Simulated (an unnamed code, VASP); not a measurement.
# AgCl in two plane-wave programs, part 2 of 2

Wanted: the spread between two codes on one cell, functional and k mesh.  The cell comes out of the VASP series on this material, whose earlier steps may have relaxed, scaled or displaced it; both programs get it as it stands.

VASP 6.6.1 and the unnamed code.

So far: Set-up; the unnamed code: zone-centre phonons, LDA.

## Step 3: VASP: zone-centre phonons, LDA

Level of this step: LDA; plane waves and PAW (Ag, Cl) (VASP).

The same cell, functional (in two slightly different forms) and mesh now go to VASP, with its own data sets and cutoff.

Lines of VASP's logs that name or quote its potential files are left out.

Input file INCAR:

```
SYSTEM = AgCl
PREC = Accurate
ENCUT = 400
EDIFF = 1E-08
NELM = 100
ISMEAR = 0
SIGMA = 0.02
LREAL = .FALSE.
ALGO = Normal
GGA = CA
NBANDS = 15
LASPH = .TRUE.
LORBIT = 11
LWAVE = .FALSE.
LCHARG = .FALSE.
KPAR = 4
IBRION = 8
LEPSILON = .TRUE.
```

Input file POSCAR:

```
AgCl
1.0
    3.4339730000      0.0000000000      0.0000000000
    0.0000000000      3.4339730000      0.0000000000
    0.0000000000      0.0000000000      3.4339730000
Ag Cl
1 1
Direct
    0.0000000000      0.0000000000      0.0000000000
    0.5000000000      0.5000000000      0.5000000000
```

Input file KPOINTS:

```
Automatic mesh
0
Gamma
12 12 12
0 0 0
```

PAW data sets: Ag and Cl (LDA family, release 64).

Started as:

```
> mpirun -np 4 vasp_std
```

Numbers of over 12 decimals in the logs are rounded to 6 here.

The program printed:

```text
[banner, memory and clock lines left out]
running    4 mpi-ranks, on    1 nodes
 distrk:  each k-point on    1 cores,    4 groups
 distr:  one band on    1 cores,    1 groups

 POSCAR found type information on POSCAR AgCl
 POSCAR found :  2 types and       2 ions
 LDA part: xc-table for (Slater(with rela. corr.)+CA(PZ))
 , standard interpolation
 POSCAR, INCAR and KPOINTS ok, starting setup
 FFT: planning ... GRIDC
 FFT: planning ... GRID_SOFT
 FFT: planning ... GRID
 WAVECAR not read
 entering main loop
       N       E                     dE             d eps       ncg     rms          rms(c)
DAV:   1     0.785691410372E+02    0.78569E+02   -0.75399E+03  2688   0.875E+02
DAV:   2    -0.398394828933E+01   -0.82553E+02   -0.76341E+02  3129   0.202E+02
DAV:   3    -0.665674308935E+01   -0.26728E+01   -0.26671E+01  2982   0.387E+01
DAV:   4    -0.667387813822E+01   -0.17135E-01   -0.17134E-01  3220   0.340E+00
DAV:   5    -0.667408677269E+01   -0.20863E-03   -0.20863E-03  3052   0.361E-01    0.559E+00
DAV:   6    -0.641364695419E+01    0.26044E+00   -0.43957E-01  3079   0.951E+00    0.388E+00
DAV:   7    -0.640401447458E+01    0.96325E-02   -0.10076E-01  2695   0.223E+00    0.202E+00
DAV:   8    -0.639841720504E+01    0.55973E-02   -0.79490E-03  2877   0.818E-01    0.332E-01
DAV:   9    -0.639804493923E+01    0.37227E-03   -0.50012E-04  3150   0.385E-01    0.680E-02
DAV:  10    -0.639805693830E+01   -0.11999E-04   -0.80997E-05  2856   0.812E-02    0.290E-02
DAV:  11    -0.639805664238E+01    0.29591E-06   -0.10216E-06  3143   0.982E-03    0.298E-03
DAV:  12    -0.639805663961E+01    0.27721E-08   -0.52216E-08  3152   0.344E-03
   1 F= -.63980566E+01 E0= -.63980566E+01  d E =-.190039E-12
 Linear response reoptimize wavefunctions to high precision
DAV:   1    -0.639805664028E+01   -0.66802E-09   -0.17946E-08  2926   0.147E-03
DAV:   2    -0.639805664033E+01   -0.51386E-10   -0.76565E-10  1729   0.234E-04
 Linear response G [H, r] |phi>, progress :
  Direction:   1
       N       E                     dE             d eps       ncg     rms
RMM:   1    -0.765505683030E+02   -0.76551E+02   -0.10503E+01  5254   0.686E+01
RMM:   2    -0.702113627845E+02    0.63392E+01   -0.29694E+00  4209   0.127E+01
RMM:   3    -0.702343983757E+02   -0.23036E-01   -0.34208E-02  4097   0.138E+00
RMM:   4    -0.702348704173E+02   -0.47204E-03   -0.61831E-04  4324   0.166E-01
RMM:   5    -0.702348827000E+02   -0.12283E-04   -0.10500E-04  4370   0.231E-02
RMM:   6    -0.702348837300E+02   -0.10299E-05   -0.10350E-04  4512   0.356E-03
RMM:   7    -0.702348835706E+02    0.15937E-06   -0.10208E-04  4386   0.919E-04
RMM:   8    -0.702348832878E+02    0.28280E-06   -0.10167E-04  3363   0.531E-04
RMM:   9    -0.702348833019E+02   -0.14042E-07   -0.10071E-04  2716   0.492E-04
RMM:  10    -0.702348832948E+02    0.71067E-08   -0.10236E-04  2627   0.491E-04
RMM:  11    -0.702348832421E+02    0.52674E-07   -0.93281E-05  2490   0.491E-04
 Linear response G [H, r] |phi>, progress :
  Direction:   2
       N       E                     dE             d eps       ncg     rms
RMM:   1    -0.777294143540E+02   -0.77729E+02   -0.53369E+01  5465   0.679E+01
RMM:   2    -0.700850218762E+02    0.76444E+01   -0.31104E+00  4159   0.130E+01
RMM:   3    -0.701116207154E+02   -0.26599E-01   -0.30947E-02  4113   0.134E+00
RMM:   4    -0.701122028600E+02   -0.58214E-03   -0.53060E-04  4393   0.167E-01
RMM:   5    -0.701122223854E+02   -0.19525E-04    0.85252E-05  4448   0.235E-02
RMM:   6    -0.701122223508E+02    0.34647E-07    0.98678E-05  4560   0.362E-03
RMM:   7    -0.701122226429E+02   -0.29210E-06    0.95895E-05  4422   0.940E-04
RMM:   8    -0.701122226899E+02   -0.47045E-07    0.94517E-05  3414   0.535E-04
RMM:   9    -0.701122229975E+02   -0.30752E-06    0.94875E-05  2790   0.494E-04
RMM:  10    -0.701122229860E+02    0.11492E-07    0.96261E-05  2655   0.493E-04
RMM:  11    -0.701122229189E+02    0.67090E-07    0.94743E-05  2534   0.494E-04
 Linear response G [H, r] |phi>, progress :
  Direction:   3
       N       E                     dE             d eps       ncg     rms
RMM:   1    -0.829399383611E+02   -0.82940E+02   -0.11177E+02  5466   0.682E+01
RMM:   2    -0.732217745997E+02    0.97182E+01   -0.33000E+00  4153   0.138E+01
RMM:   3    -0.732559643013E+02   -0.34190E-01   -0.33022E-02  4080   0.138E+00
RMM:   4    -0.732566147666E+02   -0.65047E-03   -0.80682E-04  4301   0.180E-01
RMM:   5    -0.732566355420E+02   -0.20775E-04   -0.11899E-05  4305   0.252E-02
RMM:   6    -0.732566359034E+02   -0.36140E-06   -0.62842E-08  4409   0.383E-03
RMM:   7    -0.732566359247E+02   -0.21357E-07    0.16833E-06  4215   0.948E-04
RMM:   8    -0.732566359004E+02    0.24340E-07    0.51619E-06  3182   0.511E-04
RMM:   9    -0.732566358608E+02    0.39596E-07   -0.39866E-06  2517   0.464E-04
RMM:  10    -0.732566358625E+02   -0.16705E-08   -0.18500E-06  2350   0.462E-04
RMM:  11    -0.732566358665E+02   -0.40659E-08   -0.12860E-05  2184   0.462E-04
RMM:  12    -0.732566358721E+02   -0.55639E-08    0.30144E-06  2053   0.461E-04
 Linear response to external field (no local field effect), progress :
  Direction:   1
       N       E                     dE             d eps       ncg     rms          rms(c)
RMM:   1    -0.505768993238E+00   -0.50577E+00   -0.19495E+00  5117   0.347E+00
[...]
RMM:   3    -0.594231851125E+00    0.23998E-01   -0.23256E-02  9145   0.737E-01    0.572E-01
RMM:   4    -0.597838951758E+00   -0.36071E-02   -0.12194E-02  9506   0.565E-01    0.166E-01
RMM:   5    -0.602993456205E+00   -0.51545E-02   -0.47858E-04  9417   0.146E-01    0.149E-02
RMM:   6    -0.603266615675E+00   -0.27316E-03   -0.25416E-05  9531   0.305E-02    0.680E-03
RMM:   7    -0.603353271327E+00   -0.86656E-04   -0.15035E-06  9600   0.732E-03    0.212E-03
RMM:   8    -0.603369030696E+00   -0.15759E-04   -0.21621E-07  9985   0.238E-03    0.877E-04
RMM:   9    -0.603381745169E+00   -0.12714E-04   -0.25871E-07  9744   0.113E-03    0.852E-05
RMM:  10    -0.603381924397E+00   -0.17923E-06   -0.30807E-07  8275   0.209E-04    0.329E-05
RMM:  11    -0.603381944065E+00   -0.19668E-07    0.13346E-07  6406   0.682E-05    0.433E-06
 change of polarisation eV/A/(eV/A) component  1 :     1.168    -0.105    -0.156
 dielectric tensor                  component  1 :     6.217    -0.468    -0.698
 Linear response to external field, progress :
  Direction:   2
       N       E                     dE             d eps       ncg     rms          rms(c)
RMM:   1    -0.581144103752E+00   -0.58114E+00   -0.26486E+00 11833   0.339E+00
RMM:   2    -0.618229828414E+00   -0.37086E-01   -0.92018E-03  9568   0.581E-01    0.111E+00
RMM:   3    -0.594231150027E+00    0.23999E-01   -0.23284E-02  9143   0.737E-01    0.572E-01
RMM:   4    -0.597836348396E+00   -0.36052E-02   -0.12209E-02  9497   0.565E-01    0.166E-01
RMM:   5    -0.602989737482E+00   -0.51534E-02   -0.47895E-04  9406   0.146E-01    0.149E-02
RMM:   6    -0.603262861661E+00   -0.27312E-03   -0.25497E-05  9524   0.306E-02    0.681E-03
RMM:   7    -0.603349839731E+00   -0.86978E-04   -0.15083E-06  9583   0.733E-03    0.212E-03
RMM:   8    -0.603365629449E+00   -0.15790E-04   -0.21538E-07 10018   0.238E-03    0.880E-04
RMM:   9    -0.603378342489E+00   -0.12713E-04   -0.25896E-07  9744   0.114E-03    0.853E-05
RMM:  10    -0.603378514540E+00   -0.17205E-06   -0.63147E-07  8303   0.210E-04    0.330E-05
RMM:  11    -0.603378534286E+00   -0.19746E-07   -0.65264E-08  6421   0.683E-05    0.435E-06
 change of polarisation eV/A/(eV/A) component  2 :    -0.105     1.168    -0.156
 dielectric tensor                  component  2 :    -0.470     6.217    -0.696
 Linear response to external field, progress :
  Direction:   3
       N       E                     dE             d eps       ncg     rms          rms(c)
RMM:   1    -0.581266861243E+00   -0.58127E+00   -0.26499E+00 11820   0.339E+00
RMM:   2    -0.618230042735E+00   -0.36963E-01   -0.91955E-03  9563   0.579E-01    0.111E+00
RMM:   3    -0.594232482863E+00    0.23998E-01   -0.23285E-02  9141   0.737E-01    0.572E-01
RMM:   4    -0.597837204224E+00   -0.36047E-02   -0.12209E-02  9492   0.565E-01    0.166E-01
RMM:   5    -0.602990676267E+00   -0.51535E-02   -0.47889E-04  9405   0.146E-01    0.149E-02
RMM:   6    -0.603263781351E+00   -0.27311E-03   -0.25510E-05  9523   0.306E-02    0.682E-03
RMM:   7    -0.603350574083E+00   -0.86793E-04   -0.15239E-06  9583   0.733E-03    0.212E-03
RMM:   8    -0.603366407764E+00   -0.15834E-04   -0.29801E-07  9971   0.238E-03    0.879E-04
RMM:   9    -0.603379097943E+00   -0.12690E-04   -0.69322E-07  9739   0.114E-03    0.854E-05
RMM:  10    -0.603379270872E+00   -0.17293E-06   -0.10505E-06  8311   0.210E-04    0.331E-05
RMM:  11    -0.603379289657E+00   -0.18785E-07   -0.49888E-08  6418   0.683E-05    0.430E-06
 change of polarisation eV/A/(eV/A) component  3 :    -0.114    -0.147     1.168
 dielectric tensor                  component  3 :    -0.508    -0.658     6.217
 Linear response DOF=           2
 Linear response progress:
  Degree of freedom:   1/  2
       N       E                     dE             d eps       ncg     rms          rms(c)
RMM:   1    -0.304767756228E+00   -0.30477E+00   -0.20704E-01  9116   0.361E+00
RMM:   2    -0.303034417719E+00    0.17333E-02   -0.16867E-03  9057   0.318E-01    0.501E-02
RMM:   3    -0.302828631158E+00    0.20579E-03   -0.23917E-05  9782   0.377E-02    0.316E-02
RMM:   4    -0.302574108455E+00    0.25452E-03   -0.56084E-06  9907   0.177E-02    0.196E-03
RMM:   5    -0.302579438908E+00   -0.53305E-05   -0.44448E-08 10109   0.160E-03    0.106E-03
RMM:   6    -0.302584855790E+00   -0.54169E-05   -0.20128E-08  9819   0.991E-04    0.112E-04
RMM:   7    -0.302585307430E+00   -0.45164E-06   -0.24154E-09 10292   0.151E-04    0.453E-05
RMM:   8    -0.302585047158E+00    0.26027E-06   -0.21464E-09 10059   0.695E-05    0.143E-05
RMM:   9    -0.302584965035E+00    0.82123E-07   -0.23581E-09 10498   0.343E-05    0.271E-06
RMM:  10    -0.302584936238E+00    0.28797E-07   -0.29162E-09  9381   0.301E-05    0.560E-07
RMM:  11    -0.302584938567E+00   -0.23284E-08   -0.25006E-09  7443   0.284E-05    0.815E-08
 first order change of Fermi-energy   0.10250E-03
 force on displaced ion       1 direction 1 :   0.409   0.000  -0.000
 Born effective charge ion    1 direction 1 :   1.597   0.000   0.000
 Linear response progress:
  Degree of freedom:   2/  2
       N       E                     dE             d eps       ncg     rms          rms(c)
RMM:   1    -0.184902169284E+00   -0.18490E+00    0.25803E-02 12828   0.260E+00
RMM:   2    -0.184105812561E+00    0.79636E-03   -0.16780E-03  9133   0.271E-01    0.622E-02
RMM:   3    -0.184324150062E+00   -0.21834E-03   -0.46234E-05  9195   0.422E-02    0.316E-02
RMM:   4    -0.184527884471E+00   -0.20373E-03   -0.21469E-05  9260   0.259E-02    0.552E-03
RMM:   5    -0.184509009938E+00    0.18875E-04   -0.12991E-06  9530   0.728E-03    0.276E-03
RMM:   6    -0.184511753404E+00   -0.27435E-05   -0.13447E-08  9430   0.820E-04    0.194E-03
RMM:   7    -0.184519950256E+00   -0.81969E-05   -0.47586E-08  8892   0.104E-03    0.410E-04
RMM:   8    -0.184519708400E+00    0.24186E-06   -0.21477E-09  9745   0.188E-04    0.310E-04
RMM:   9    -0.184517990764E+00    0.17176E-05   -0.17502E-09  9051   0.110E-04    0.774E-05
RMM:  10    -0.184517837560E+00    0.15320E-06   -0.22677E-08 10022   0.535E-05    0.312E-05
RMM:  11    -0.184517990357E+00   -0.15280E-06   -0.17281E-07  9408   0.292E-05    0.238E-06
RMM:  12    -0.184517987335E+00    0.30225E-08    0.74873E-08  9385   0.200E-05    0.245E-06
 first order change of Fermi-energy  -0.98756E-04
 force on displaced ion       2 direction 1 :   0.433  -0.000  -0.000
 Born effective charge ion    2 direction 1 :  -1.599   0.000   0.000
 Born effective charges drift removed
 Linear response finished
```

From OUTCAR (step 3):

```text
ion  position               nearest neighbor table
   1  0.000  0.000  0.000-   2 2.97   2 2.97   2 2.97   2 2.97   2 2.97   2 2.97   2 2.97   2 2.97

  LATTYP: Found a simple cubic cell.
 ALAT       =     3.4339730000

 Subroutine GETGRP returns: Found 48 space group operations
 (whereof 48 operations were pure point group operations)

The static configuration has the point symmetry O_h .

 Found     84 irreducible k-points:

   k-points           NKPTS =     84   k-points in BZ     NKDIM =     84   number of bands    NBANDS=     15

   dimension x,y,z NGX =    24 NGY =   24 NGZ =   24
   dimension x,y,z NGXF=    48 NGYF=   48 NGZF=   48

   ENCUT  =  400.0 eV  29.40 Ry    5.42 a.u.   5.60  5.60  5.60*2*pi/ulx,y,z

   NELECT =      18.0000    total number of electrons

 k-points in reciprocal lattice and weights: Automatic mesh
   0.00000000  0.00000000  0.00000000       0.001
   0.08333333  0.00000000  0.00000000       0.003
   0.16666667  0.00000000  0.00000000       0.003
   0.25000000  0.00000000  0.00000000       0.003
   0.33333333  0.00000000  0.00000000       0.003
   0.41666667  0.00000000  0.00000000       0.003
   0.50000000  0.00000000  0.00000000       0.002
   0.08333333  0.08333333  0.00000000       0.007
   0.16666667  0.08333333  0.00000000       0.014
[...]
0.50000000  0.50000000  0.41666667       0.003
   0.50000000  0.50000000  0.50000000       0.001

 average (electrostatic) potential at core
       1 -73.4114       2 -94.7683

  Total       -1.9718134     -1.9718134     -1.9718134     -0.0000000     -0.0000000      0.0000000
  in kB      -78.0163743    -78.0163743    -78.0163743     -0.0000000     -0.0000000      0.0000000
  external PRESSURE =     -78.0163743 kB  Pullay stress =       0.0000000 kB

  energy-cutoff  :      400.00
  volume of cell :       40.49
      direct lattice vectors                 reciprocal lattice vectors
     3.433973000  0.000000000  0.000000000     0.291207881  0.000000000  0.000000000
     0.000000000  3.433973000  0.000000000     0.000000000  0.291207881  0.000000000
     0.000000000  0.000000000  3.433973000     0.000000000  0.000000000  0.291207881

 POSITION                                       TOTAL-FORCE (eV/Angst)
 -----------------------------------------------------------------------------------
      0.00000      0.00000      0.00000         0.000000      0.000000      0.000000
      1.71699      1.71699      1.71699         0.000000      0.000000      0.000000
 -----------------------------------------------------------------------------------
    total drift:                                0.000000      0.000000     -0.000000

 MACROSCOPIC STATIC DIELECTRIC TENSOR (including local field effects in DFT)
 ------------------------------------------------------
           6.217473     0.000000    -0.000000
          -0.000000     6.217473     0.000000
           0.000000     0.000000     6.217473
 ------------------------------------------------------

 PIEZOELECTRIC TENSOR (including local field effects)  for field in x, y, z        (C/m^2)
          XX          YY          ZZ          XY          YZ          ZX
  --------------------------------------------------------------------------------
  x     0.00000     0.00000     0.00000     0.00000     0.00000     0.00000
  y     0.00000     0.00000     0.00000     0.00000     0.00000     0.00000
  z     0.00000     0.00000     0.00000     0.00000     0.00000     0.00000

 BORN EFFECTIVE CHARGES (including local field effects) (in |e|, cummulative output)
 ---------------------------------------------------------------------------------
 ion    1
    1     1.59789    -0.00000    -0.00000
    2    -0.00000     1.59789     0.00000
    3     0.00000    -0.00000     1.59789
 ion    2
    1    -1.59789     0.00000     0.00000
    2     0.00000    -1.59789    -0.00000
    3    -0.00000     0.00000    -1.59789

 Eigenvectors and eigenvalues of the dynamical matrix
 ----------------------------------------------------

   1 f  =    0.024451 THz     0.153627 2PiTHz    0.815582 cm-1     0.101119 meV
             X         Y         Z           dx          dy          dz
      0.000000  0.000000  0.000000    -0.026336   -0.188504    0.852639
      1.716986  1.716986  1.716986    -0.014669   -0.104995    0.474911

   2 f  =    0.024451 THz     0.153627 2PiTHz    0.815582 cm-1     0.101119 meV
             X         Y         Z           dx          dy          dz
      0.000000  0.000000  0.000000     0.589997    0.625029    0.156407
      1.716986  1.716986  1.716986     0.328622    0.348134    0.087117

   3 f  =    0.024451 THz     0.153627 2PiTHz    0.815582 cm-1     0.101119 meV
             X         Y         Z           dx          dy          dz
      0.000000  0.000000  0.000000     0.643763   -0.580539   -0.108463
      1.716986  1.716986  1.716986     0.358569   -0.323354   -0.060413

   4 f/i=    1.977997 THz    12.428120 2PiTHz   65.978868 cm-1     8.180333 meV
             X         Y         Z           dx          dy          dz
      0.000000  0.000000  0.000000    -0.000000    0.486600   -0.000000
      1.716986  1.716986  1.716986    -0.000000   -0.873625   -0.000000

   5 f/i=    1.977997 THz    12.428120 2PiTHz   65.978868 cm-1     8.180333 meV
             X         Y         Z           dx          dy          dz
      0.000000  0.000000  0.000000    -0.000000   -0.000000   -0.486600
      1.716986  1.716986  1.716986     0.000000   -0.000000    0.873625

   6 f/i=    1.977997 THz    12.428120 2PiTHz   65.978868 cm-1     8.180333 meV
             X         Y         Z           dx          dy          dz
      0.000000  0.000000  0.000000     0.486600    0.000000    0.000000
      1.716986  1.716986  1.716986    -0.873625    0.000000    0.000000

 MACROSCOPIC STATIC DIELECTRIC TENSOR IONIC CONTRIBUTION
 ------------------------------------------------------
           0.000000     0.000000     0.000000
           0.000000     0.000000     0.000000
           0.000000     0.000000     0.000000
 ------------------------------------------------------

 ELASTIC MODULI CONTR FROM IONIC RELAXATION (kBar)
 Direction    XX          YY          ZZ          XY          YZ          ZX
 --------------------------------------------------------------------------------
 XX           0.0000      0.0000      0.0000      0.0000      0.0000      0.0000
 YY           0.0000      0.0000      0.0000      0.0000      0.0000      0.0000
 ZZ           0.0000      0.0000      0.0000      0.0000      0.0000      0.0000
 XY           0.0000      0.0000      0.0000      0.0000      0.0000      0.0000
 YZ           0.0000      0.0000      0.0000      0.0000      0.0000      0.0000
 ZX           0.0000      0.0000      0.0000      0.0000      0.0000      0.0000
 --------------------------------------------------------------------------------

 PIEZOELECTRIC TENSOR IONIC CONTR  for field in x, y, z        (C/m^2)
          XX          YY          ZZ          XY          YZ          ZX
  --------------------------------------------------------------------------------
  x     0.00000     0.00000     0.00000     0.00000     0.00000     0.00000
  y     0.00000     0.00000     0.00000     0.00000     0.00000     0.00000
  z     0.00000     0.00000     0.00000     0.00000     0.00000     0.00000
```

With imaginary modes the cell is no minimum, so the ionic parts of its dielectric, piezoelectric and elastic tensors have no meaning.

## Step 4: Differences

Known differences besides the PAW data sets themselves: the two LDA forms differ slightly; the data sets hold 26 valence electrons in the unnamed code (default PAW (the set named soft_2) files) and 18 in VASP; the cutoff is 420 eV in the unnamed code and 400 eV in VASP; the unnamed code makes its cores anew for this functional, VASP keeps those of its LDA data sets. Total energies have different zeros and are not compared.

Compared:

```csv
quantity,unnamed code,VASP,difference
ε∞ xx,6.30,6.22,+1.35 %
ε∞ yy,6.30,6.22,+1.35 %
ε∞ zz,6.30,6.22,+1.35 %
Born charge of Ag1 (mean of the diagonal) (e),1.61,1.60,+0.01
Born charge of Cl2 (mean of the diagonal) (e),-1.61,-1.60,-0.01
mode 1 to 3 (cm⁻¹),-65.7,-66.0,-0.44 %
```

## Step 5: What moves the difference

An all-electron run, which needs no data sets, serves as referee.

```csv
run,difference in mode 1 to 3 (%)
as above,-0.44
The unnamed code's all-electron LAPW method,-0.50
```

The further unnamed-code run took 20 s on 4 threads of AMD EPYC 9B14 (Zen 4), shared host.

## Step 6: Results

```yaml
difference_in_mode_1_to_3_zone_centre_phonons_lda: -0.44 %
difference_in_eps_infinity_xx_zone_centre_phonons_lda: +1.3 %
```

What this shows: The difference in mode 1 to 3 is -0.44 % (zone-centre phonons, LDA), within the 3 % picked in this series as the mark of a large difference. Among the rows given in per cent, the largest difference of the zone-centre phonons, LDA pair is in ε∞ xx, +1.3 %; the dielectric tensor converges slowly with the mesh, which the unnamed code refines and VASP takes as typed. For zone-centre phonons, LDA: no further run halves the difference in mode 1 to 3; only the unnamed code's side was varied. The all-electron run, which needs no data set, lies 0.50 % from VASP and 0.061 % from the unnamed code's PAW result, so it sides with the unnamed code. Differences of this kind measure data sets and numerical settings, not the functional's error against experiment.

[Lines on the potential files, build, host, timing and source positions are cut from VASP's logs without a mark.]

[Logs are printed without paths, hosts, clocks, repeated set-up lines and the standing remarks that a program may print on its own settings, such as how far it seeks lower states.]

[Hosts, paths, dates, database ids (printed as entryN), source tags and the programs' standing remarks are cut or masked in the printed files.]
